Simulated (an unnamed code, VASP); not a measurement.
# HfS2: VASP beside the unnamed code, part 2 of 2

Wanted: the spread between two codes on one cell, functional and k mesh. Of the first pair: The structure shown is the start of the unnamed-code relaxation below; VASP solves that cell, so the two are compared at the walk's first step.

VASP 6.6.1 and the unnamed code.

So far. Step 3 (VASP: single point, PBE with D3(BJ), start cell, pair 1): The run ends at a pressure of -3.31 GPa, with forces up to 0.29 eV/Å. Step 7 (VASP: single point, PBE with D3(BJ), cell relaxed in …): The run ends at a pressure of -1.90 GPa, with forces up to 0.067 eV/Å.

### Step 8. Side by side

What differs besides the data sets and the points named for the pairs above, as far as they apply: the data sets hold 38 valence electrons in the unnamed code (on its PAW soft_1 files) and 22 in VASP; the cutoff is 420 eV in the unnamed code and 500 eV in VASP; the unnamed code's pressure holds a Pulay correction, VASP's none. Total energies have different zeros and are not compared.

Compared:

| quantity | unnamed code | VASP | difference |
| --- | --- | --- | --- |
| pressure (GPa) | -1.32 | -1.90 | +0.57 |
| gap on the k mesh (eV) | 1.137 | 1.155 | -0.018 |

Forces (eV/Å; atoms numbered as in POSCAR):

| atom | unnamed code x, y, z | VASP x, y, z |
| --- | --- | --- |
| S1 | 0.000, 0.000, 0.000 | 0.000, 0.000, 0.067 |
| S2 | 0.000, 0.000, 0.000 | 0.000, 0.000, -0.067 |
| Hf3 | 0.000, 0.000, 0.000 | 0.000, 0.000, 0.000 |

The forces differ by 32 meV/Å r.m.s., where the r.m.s. force is 0.000 eV/Å in the unnamed code and 0.032 eV/Å in VASP: the atoms lie near their places of rest in the unnamed code, so a percentage would say little (all taken over all components). A gap on the mesh is an upper bound, since the band edges may lie between its points; neither run holds spin-orbit coupling, which can move the band edges of a compound of Hf.

### Step 9. The unnamed code: relaxation, PBE with D3(BJ)

The two programs are compared at the cell with which this relaxation starts, whose forces are those of its first step. The cell compared in this pair holds 58.46 Å³, against 68.85 Å³ for the pair before.

The structure compared here is the start of the unnamed-code relaxation; VASP solves that cell, so the two are compared at the walk's first step.

File input.yaml:

```yaml
crystal:
  lattice:
    - [3.5200624187, 0.0, 0.0]
    - [-1.7600312094, 3.0484634775, 0.0]
    - [0.0, 0.0, 5.4478261733]
  atoms:
    - { symbol: S, position: [0.6666666667, 0.3333333333, 0.7327419974] }
    - { symbol: S, position: [0.3333333333, 0.6666666667, 0.2672580026] }
    - { symbol: Hf, position: [0.0, 0.0, 0.0] }
kpoints:
  mp_grid: { grid: [9, 9, 6] }
hamiltonian:
  xc: pbe
  dispersion: d3bj
  pseudopotentials: { kind: paw, paw: { folder: soft_1 } }
scf:
  occupations: { method: gaussian, width: 0.02 }
output:
  forces: true
  stress: true
  eigenvalues: true
relax:
  adjacent_minimum: "off"
  f_tol: 0.001
  max_steps: 60
  cell: { stress_tol: 0.01, fix: [volume] }
```

On the command line:

```sh
dft run input.yaml --threads 4 --pin off --max-ram 10240MiB --backend cpu --events-out ev --progress --plain --runs-dir out
```

Numbers of over 12 decimals in the logs are rounded to 6 here.

The program printed:

```text
[...]
Crystal: 3 atoms, lattice volume = 58.459 Å³
Basis set: ecut = 420 eV, 1105 PW (Γ), exchange–correlation on 48×48×80 points (8 copies of the dense FFT grid, shifted against one another)
Bands: 23, of which v1, the nominal top of the filled ones, is band 19 counted from 1 (18 counted from 0)
Symmetry: 12 space group operations
[...]
k-points: 62 of 486
[...]
--- Relaxed structure (5 steps of the walk, 4 accepted, 1 SCFs on fresh bases) ---
[...]
cell:  # Å, volume = 58.4594 Å³
    - [3.526180, 2.891769456959542e-11, -3.9141990670658917e-19]
    - [-1.763090, 3.053761, 0]
    - [-6.057811933018515e-19, -3.4974793502948847e-19, 5.428941]
  atoms:
    - { symbol: S, position: [0.666667, 0.333333, 0.729222] }
    - { symbol: S, position: [0.333333, 0.666667, 0.270778] }
    - { symbol: Hf, position: [0, 0, 0] }
[key lines of the parts left out:]
SCF converged after 7 iterations
Free energy (F): -17531.912722 eV
Fermi energy:    11.287885 eV
P = ⅓ Tr σ = 5.4114 GPa (54.114 kbar)
```

Elapsed: 8.4 s, on 4 threads of Arm Neoverse V1, shared host; peak memory 0.41 GiB.

### Step 10. VASP: single point, PBE with D3(BJ), start cell, pair 3

The same cell, functional, mesh and smearing now go to VASP, with its own data sets.

File INCAR:

```
SYSTEM = HfS2
PREC = Accurate
ENCUT = 400
EDIFF = 1E-06
NELM = 120
ISMEAR = 0
SIGMA = 0.02
LREAL = .FALSE.
ALGO = Normal
GGA = PE
IVDW = 12
NBANDS = 17
LASPH = .TRUE.
LORBIT = 11
LWAVE = .FALSE.
LCHARG = .FALSE.
ISIF = 2
GGA_COMPAT = .FALSE.
EFERMI = MIDGAP
KPAR = 2
```

File POSCAR:

```
HfS2
1.0
    3.5200620000      0.0000000000      0.0000000000
   -1.7600310000      3.0484630000      0.0000000000
    0.0000000000      0.0000000000      5.4478260000
S Hf
2 1
Direct
    0.6666666667      0.3333333333      0.7327420149
    0.3333333333      0.6666666667      0.2672579851
    0.0000000000      0.0000000000      0.0000000000
```

File KPOINTS:

```
Automatic mesh
0
Gamma
9 9 6
0 0 0
```

The projector-augmented-wave data sets are S and Hf_pv (PBE family, release 64).

On the command line:

```sh
mpirun -np 2 vasp_std
```

The program printed:

```text
[... set-up lines as in an earlier step ...]
 entering main loop
       N       E                     dE             d eps       ncg     rms          rms(c)
DAV:   1     0.791661899311E+02    0.79166E+02   -0.97473E+03  2124   0.952E+02
DAV:   2    -0.201366045797E+02   -0.99303E+02   -0.96949E+02  2801   0.223E+02
DAV:   3    -0.241782493057E+02   -0.40416E+01   -0.40318E+01  2771   0.406E+01
DAV:   4    -0.242213347909E+02   -0.43085E-01   -0.43064E-01  2996   0.489E+00
[...]
DAV:  11    -0.226481255713E+02   -0.71451E-04   -0.43288E-04  2697   0.126E-01    0.319E-01
DAV:  12    -0.226480908385E+02    0.34733E-04   -0.11853E-04  2420   0.616E-02    0.522E-02
DAV:  13    -0.226480915975E+02   -0.75896E-06   -0.88394E-06  2931   0.181E-02
   1 F= -.23795875E+02 E0= -.23795875E+02  d E =-.898203E-53
```

Hardware: 2 MPI ranks of Intel Xeon Platinum 8488C (Sapphire Rapids), shared host.

From OUTCAR (step 10):

```text
 Edisp (eV)   -1.14778

  Total       2.24497     2.24497     2.23665     0.00000     0.00000    -0.00000
  in kB      61.52723    61.52722    61.29914     0.00000     0.00000    -0.00000
  external pressure =       61.45 kB  Pullay stress =        0.00 kB

 POSITION                                       TOTAL-FORCE (eV/Angst)
 -----------------------------------------------------------------------------------
      1.76003      1.01615      3.99185        -0.000000     -0.000000     -0.210553
     -0.00000      2.03231      1.45597        -0.000000      0.000000      0.210553
      0.00000      0.00000      0.00000         0.000000      0.000000     -0.000000
 -----------------------------------------------------------------------------------
    total drift:                                0.000000      0.000000      0.000000

  FREE ENERGIE OF THE ION-ELECTRON SYSTEM (eV)
  ---------------------------------------------------
  free  energy   TOTEN  =       -23.7958749778 eV

  energy  without entropy=      -23.7958749778  energy(sigma->0) =      -23.79587498

[... 1 part as in an earlier step ...]

[... 2 further parts left out ...]
[key lines of the parts left out:]
E-fermi :   5.3195
```

The run ends at a pressure of 6.15 GPa, with forces up to 0.21 eV/Å.

### Step 11. Differences

What differs besides the data sets and the points named for the pairs above, as far as they apply: the data sets hold 38 valence electrons in the unnamed code (on its PAW soft_1 files) and 22 in VASP. Total energies have different zeros and are not compared.

Forces (eV/Å; atoms numbered as in POSCAR):

| atom | unnamed code x, y, z | VASP x, y, z |
| --- | --- | --- |
| S1 | 0.000, 0.000, -0.277 | 0.000, 0.000, -0.211 |
| S2 | 0.000, 0.000, 0.277 | 0.000, 0.000, 0.211 |
| Hf3 | 0.000, 0.000, 0.000 | 0.000, 0.000, 0.000 |

The forces differ by 31 meV/Å r.m.s., which is 31.7 % of the r.m.s. force of 0.099 eV/Å (both taken over all components).

### Step 12. What came out

```
r.m.s. force difference (single point, PBE with D3(BJ), start cell, pair 1)           : 30 meV/Å
r.m.s. force difference (single point, PBE with D3(BJ), cell relaxed in part, pair 2) : 32 meV/Å
difference in pressure (single point, PBE with D3(BJ), cell relaxed in part, pair 2)  : 0.57 GPa
r.m.s. force difference (single point, PBE with D3(BJ), start cell, pair 3)           : 31 meV/Å
```

In words: The r.m.s. force difference is 32 meV/Å (single point, PBE with D3(BJ), cell relaxed in part, pair 2), beyond the 12 meV/Å picked in this series as the mark of a large difference. The data sets hold unlike numbers of valence electrons (38 in the unnamed code and 22 in VASP), so part of the differences may come from the potentials. For single point, PBE with D3(BJ), start cell, pair 1, no further run moves any of the tabulated differences by more than a quarter of its size. What causes the difference of the single point, PBE with D3(BJ), cell relaxed in part, pair 2 pair stays open here. What causes the difference of the single point, PBE with D3(BJ), start cell, pair 3 pair stays open here. Such differences can come from data sets, numerical settings and the points named under the comparisons, not from the functional's error against experiment.

[Lines on the potential files, build, host, timing and source positions are cut from VASP's logs without a mark.]

[Logs are printed without paths, hosts, clocks, repeated set-up lines and the standing remarks that a program may print on its own settings, such as how far it seeks lower states.]

[Hosts, paths, dates, database ids (printed as entryN), source tags and the programs' standing remarks are cut or masked in the printed files.]

[VASP runs that did not converge can be left out without a line of their own.]
